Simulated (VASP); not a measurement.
# Sn2PdAu (P-3m1) in VASP: further runs

The runs below take Sn2PdAu through single point, with PBEsol, LDA.

Everything below comes from runs of VASP 6.6.1. Logs are shortened: lines on timing, memory, paths and dates and some standing lists are left out, and cuts for length are marked.

### Step 1. The cell of the first run

Symmetry: P-3m1, No. 164, trigonal system. Conventional cell: a = 4.163 Å, b = 4.163 Å, c = 5.698 Å, α = 90.00°, β = 90.00°, γ = 120.00°. Within 3.7 Å of Au (site symmetry -3m) lie 6 Sn at 2.84 Å and 2 Pd at 2.85 Å. Sn (site symmetry 3m) has 3 Pd at 2.75 Å and 3 Au at 2.84 Å and 3 Sn at 3.60 Å within 3.7 Å. Within 3.6 Å of Pd (site symmetry -3m) lie 6 Sn at 2.75 Å and 2 Au at 2.85 Å.

### Step 2. Single point, PBEsol

Input file INCAR:

```
ALGO = Fast
EDIFF = 1E-6
ENCUT = 520
GGA = PS
ISIF = 2
ISMEAR = -1
LASPH = True
LCHARG = False
LREAL = False
LWAVE = False
NBANDS = 32
NELM = 80
PREC = Accurate
SIGMA = 0.05
```

Input file KPOINTS:

```
k-points
0
Gamma
  7 7 5
```

Input file POSCAR:

```
Sn2PdAu
1.0
    4.1630177513      0.0000000000      0.0000000000
   -2.0815088756      3.6052791290      0.0000000000
    0.0000000000      0.0000000000      5.6982968800
Au Sn Pd
1 2 1
Direct
    0.0000000000      0.0000000000      0.5000000000
    0.6666666667      0.3333333333      0.7645303700
    0.3333333333      0.6666666667      0.2354696300
    0.0000000000      0.0000000000      0.0000000000
```

Potentials or basis: VASP PAW PBE potentials, release 64 (Au, Sn_d, Pd).

On the command line:

```sh
cat potpaw_PBE.64/Au/POTCAR potpaw_PBE.64/Sn_d/POTCAR potpaw_PBE.64/Pd/POTCAR > POTCAR
mpirun -np 1 vasp_std > vasp.out
```

OUTCAR:

```text
EDIFF = 1E-6
   ENCUT = 520
   GGA = PS
   ISIF = 2
   ISMEAR = -1
   LASPH = True
   LREAL = False
   NELM = 80
   PREC = Accurate

 ion  position               nearest neighbor table
   1  0.000  0.000  0.500-   2 2.84   3 2.84   3 2.84   2 2.84   2 2.84   3 2.84   4 2.85   4 2.85

   2  0.667  0.333  0.765-   4 2.75   4 2.75   4 2.75   1 2.84   1 2.84   1 2.84   3 3.60   3 3.60
                             3 3.60
   3  0.333  0.667  0.235-   4 2.75   4 2.75   4 2.75   1 2.84   1 2.84   1 2.84   2 3.60   2 3.60
                             2 3.60
   4  0.000  0.000  0.000-   2 2.75   3 2.75   3 2.75   2 2.75   2 2.75   3 2.75   1 2.85   1 2.85

  LATTYP: Found a hexagonal cell.
 ALAT       =     4.1630177513
 C/A-ratio  =     1.3687899549

  Lattice vectors:

 A1 = (   4.1630177513,   0.0000000000,   0.0000000000)
 A2 = (  -2.0815088756,   3.6052791290,   0.0000000000)
 A3 = (   0.0000000000,   0.0000000000,   5.6982968800)

Analysis of symmetry for initial positions (statically):
=====================================================================
 Subroutine PRICEL returns:
 Original cell was already a primitive cell.

 Routine SETGRP: Setting up the symmetry group for a
 hexagonal supercell.

 Subroutine GETGRP returns: Found 12 space group operations
 (whereof 12 operations were pure point group operations)
 out of a pool of 24 trial point group operations.

The static configuration has the point symmetry D_3d.

Analysis of symmetry for dynamics (positions and initial velocities):
=====================================================================
 Subroutine PRICEL returns:
 Original cell was already a primitive cell.

 Routine SETGRP: Setting up the symmetry group for a
 hexagonal supercell.

 Subroutine GETGRP returns: Found 12 space group operations
 (whereof 12 operations were pure point group operations)
 out of a pool of 24 trial point group operations.

The dynamic configuration has the point symmetry D_3d.

 Subroutine INISYM returns: Found 12 space group operations
 (whereof 12 operations are pure point group operations),
 and found     1 'primitive' translations

----------------------------------------------------------------------------------------

                                     Primitive cell

  volume of cell :      85.5248

[... 91 lines left out ...]
   NELM   =     80;   NELMIN=  2; NELMDL= -5     # of ELM steps
   EDIFF  = 0.1E-05   stopping-criterion for ELM
   LREAL  =      F    real-space projection
   EDIFFG = 0.1E-04   stopping-criterion for IOM
   NSW    =      0    number of steps for IOM
   IBRION =     -1    ionic relax: 0-MD 1-quasi-New 2-CG
   NFREE  =      0    steps in history (QN), initial steepest desc. (CG)
   ISIF   =      2    stress and relaxation
   ISYM   =      2    0-nonsym 1-usesym 2-fastsym
   POTIM  = 0.5000    time-step for ionic-motion
   TEBEG  =    0.0;   TEEND  =   0.0 temperature during run
   PSTRESS=    0.0 pullay stress
   NELECT =      49.0000    total number of electrons
   NUPDOWN=      -1.0000    fix difference up-down
   EMIN   =  10.00;   EMAX   =-10.00  energy-range for DOS
   EFERMI =   0.00;   METHOD = LEGACY
   ISMEAR =    -1;   SIGMA  =   0.05  broadening in eV -4-tet -1-fermi 0-gaus
   EFERMI_NEDOS =   21; number of points for ismear=-14 and -15
   IALGO  =     68    algorithm
   IMIX   =      4    mixing-type and parameters
     AMIX     =   0.40;   BMIX     =  1.00
     AMIX_MAG =   1.60;   BMIX_MAG =  1.00
  volume/ion in A,a.u.               =      21.38       144.29
  Fermi-wavevector in a.u.,A,eV,Ry     =   1.359699  2.569459 25.154198  1.848781
  Thomas-Fermi vector in A             =   2.486425
   LORBIT       =      0    0 simple, 1 ext, 2 COOP (PROOUT), +10 PAW based schemes
   GGA     = PS    functional components
   LHFCALC =     F    Hartree Fock is set to
   AEXX    =    0.0000 exact exchange contribution
   IVDW    =     0    specifies the selected vdW correction
   LEPSILON=     F    determine dielectric tensor
   LRPA    =     F    only Hartree local field effects (RPA)
 non-spin polarized calculation
 RMM-DIIS sequential band-by-band and
  energy-cutoff  :      520.00
  volume of cell :       85.52
 maximum number of plane-waves:      2331
 NGX is ok and might be reduce to    32
   NGX = 15   NGY = 15   NGZ = 21

 number of electron      48.9999991 magnetization

 Free energy of the ion-electron system (eV)
  ---------------------------------------------------
  ext. energy  EPLUGINS =         0.00000000
  ---------------------------------------------------
  free energy    TOTEN  =       -19.90962245 eV

  energy without entropy =      -19.89824935  energy(sigma->0) =      -19.90393590

 E-fermi :   8.6042     XC(G=0): -11.4165

 val. band max:        8.5846009281   @ k =   0.1429   0.0000   0.4000
 cond. band min:       8.6236751021   @ k =   0.2857   0.2857   0.2000
 fundamental gap:      0.0390741741
 Fermi energy:         8.6041732595

 k-point     1 :       0.0000    0.0000    0.0000
  band No.  band energies     occupation
      1     -12.7917      2.00000
      2     -12.7917      2.00000
      3     -12.7591      2.00000
      4     -12.7591      2.00000
      5     -12.7537      2.00000
      6     -12.7537      2.00000
[... 829 lines left out ...]
     31      16.8785      0.00000
     32      17.5213      0.00000

 [... further k-points ...]

------------------------ aborting loop because EDIFF is reached ----------------------------------------

  FORCE on cell =-STRESS in cart. coord.  units (eV):
  Direction    XX          YY          ZZ          XY          YZ          ZX
  --------------------------------------------------------------------------------------
  -------------------------------------------------------------------------------------
  Total       -1.0218974     -1.0218974     -1.7604261     -0.0000000      0.0000000     -0.0000000
  in kB      -19.1436894    -19.1436894    -32.9788980     -0.0000000      0.0000000     -0.0000000
  external PRESSURE =     -23.7554256 kB  Pullay stress =       0.0000000 kB

 VOLUME and BASIS-vectors are now :
 -----------------------------------------------------------------------------
  energy-cutoff  :      520.00
  volume of cell :       85.52
      direct lattice vectors                 reciprocal lattice vectors
     4.163017751  0.000000000  0.000000000     0.240210362  0.138685517  0.000000000
    -2.081508876  3.605279129  0.000000000     0.000000000  0.277371034  0.000000000
     0.000000000  0.000000000  5.698296880     0.000000000  0.000000000  0.175491032

 POSITION                                       TOTAL-FORCE (eV/Angst)
 -----------------------------------------------------------------------------------
      0.00000      0.00000      2.84915         0.000000      0.000000      0.000000
      2.08151      1.20176      4.35652        -0.000000      0.000000      0.012211
     -0.00000      2.40352      1.34178         0.000000     -0.000000     -0.012211
      0.00000      0.00000      0.00000         0.000000      0.000000      0.000000
 -----------------------------------------------------------------------------------
    total drift:                               -0.000000      0.000000      0.000000

  FREE ENERGIE OF THE ION-ELECTRON SYSTEM (eV)
  ---------------------------------------------------
  free  energy   TOTEN  =       -19.9096224488 eV

  energy  without entropy=      -19.8982493549  energy(sigma->0) =      -19.90393590
```

stdout:

```text
POSCAR found type information on POSCAR AuSnPd
 POSCAR found :  3 types and       4 ions
 scaLAPACK will be used
 -----------------------------------------------------------------------------
|                                                                             |
|                                                                             |
|     You enforced a specific xc type in the INCAR file but a different       |
|     I HOPE YOU KNOW WHAT YOU ARE DOING!                                     |
|                                                                             |
 -----------------------------------------------------------------------------

 LDA part: xc-table for (Slater+PW92), standard interpolation
 POSCAR, INCAR and KPOINTS ok, starting setup
 FFT: planning ... GRIDC
 FFT: planning ... GRID_SOFT
 FFT: planning ... GRID
 WAVECAR not read
 entering main loop
```

Run time: 43 s. Hardware: 1 thread of Intel Xeon 6975P-C (Granite Rapids), shared host; peak memory 0.25 GiB.

What came out:

```yaml
Free_energy: -19.9096 eV
Pressure: -2.4 GPa
Largest_force: 0.012 eV/Å
Band_gap_on_the_k_mesh: zero (an odd number of electrons rules out a gap without spin polarisation)
```

Forces in eV/Å, atoms in the order of the input:
```
Au   0.000  0.000  0.000
Sn   0.000  0.000  0.012
Sn   0.000  0.000 -0.012
Pd   0.000  0.000  0.000
```

Stress tensor (GPa, compression positive):
```
-1.91  0.00  0.00
 0.00 -1.91  0.00
 0.00  0.00 -3.30
```

Caveat: the PAW data sets were made with another functional, which shifts forces and pressure a little; spin-orbit coupling is left out, which moves the levels of the heavy elements.

### Step 3. Single point, LDA

Input file INCAR:

```
SYSTEM = Sn2PdAu
PREC     = Accurate       ! precision mode
ENCUT    = 520            ! plane-wave cutoff, eV
EDIFF    = 1E-6           ! SCF threshold, eV
ISMEAR   = -1             ! smearing method
SIGMA    = 0.05           ! smearing width, eV
LREAL    = .False.        ! projectors in reciprocal space
LASPH    = .True.         ! aspherical terms in the spheres
NELM     = 80             ! most SCF steps
ALGO     = Normal         ! electronic algorithm
ISIF     = 2              ! what is computed and relaxed
LWAVE    = .False.        ! write WAVECAR
LCHARG   = .True.         ! write CHGCAR
GGA      = CA             ! functional
LELF     = .True.         ! ELF
LVHAR    = .True.       
NBANDS   = 32             ! bands
```

Input file KPOINTS:

```
regular mesh
0
Gamma
  7 7 5
  0 0 0
```

POSCAR is that of step 2.

Potentials or basis: VASP PAW LDA potentials, release 64 (Au, Sn_d, Pd).

On the command line:

```sh
cat potpaw_LDA.64/Au/POTCAR potpaw_LDA.64/Sn_d/POTCAR potpaw_LDA.64/Pd/POTCAR > POTCAR
mpirun -np 1 vasp_std > vasp.out
```

It took 34 s on 1 thread of Intel Xeon 6975P-C (Granite Rapids), shared host; peak memory 0.23 GiB.

Results (log left out):

- Free energy: -21.4138 eV
- Pressure: -4.9 GPa
- Largest force: 0.036 eV/Å
- Band gap on the k mesh: zero (an odd number of electrons rules out a gap without spin polarisation)

Forces in eV/Å, atoms in the order of the input:
```
Au   0.000  0.000  0.000
Sn   0.000  0.000  0.036
Sn   0.000  0.000 -0.036
Pd   0.000  0.000  0.000
```

Stress tensor (GPa, compression positive):
```
-4.40  0.00  0.00
 0.00 -4.40  0.00
 0.00  0.00 -5.79
```

Levels at points of the mesh, in eV from the Fermi level:
```
           k point  band 20  band 21  band 22  band 23  band 24  band 25  band 26  band 27  band 28  band 29
(0.00, 0.00, 0.00)    -3.53    -2.67    -2.67    -0.40     1.81     1.81     3.82     4.21     4.21     4.54
```

Caveat: the cell stands under tension; spin-orbit coupling is left out, which moves the levels of the heavy elements.
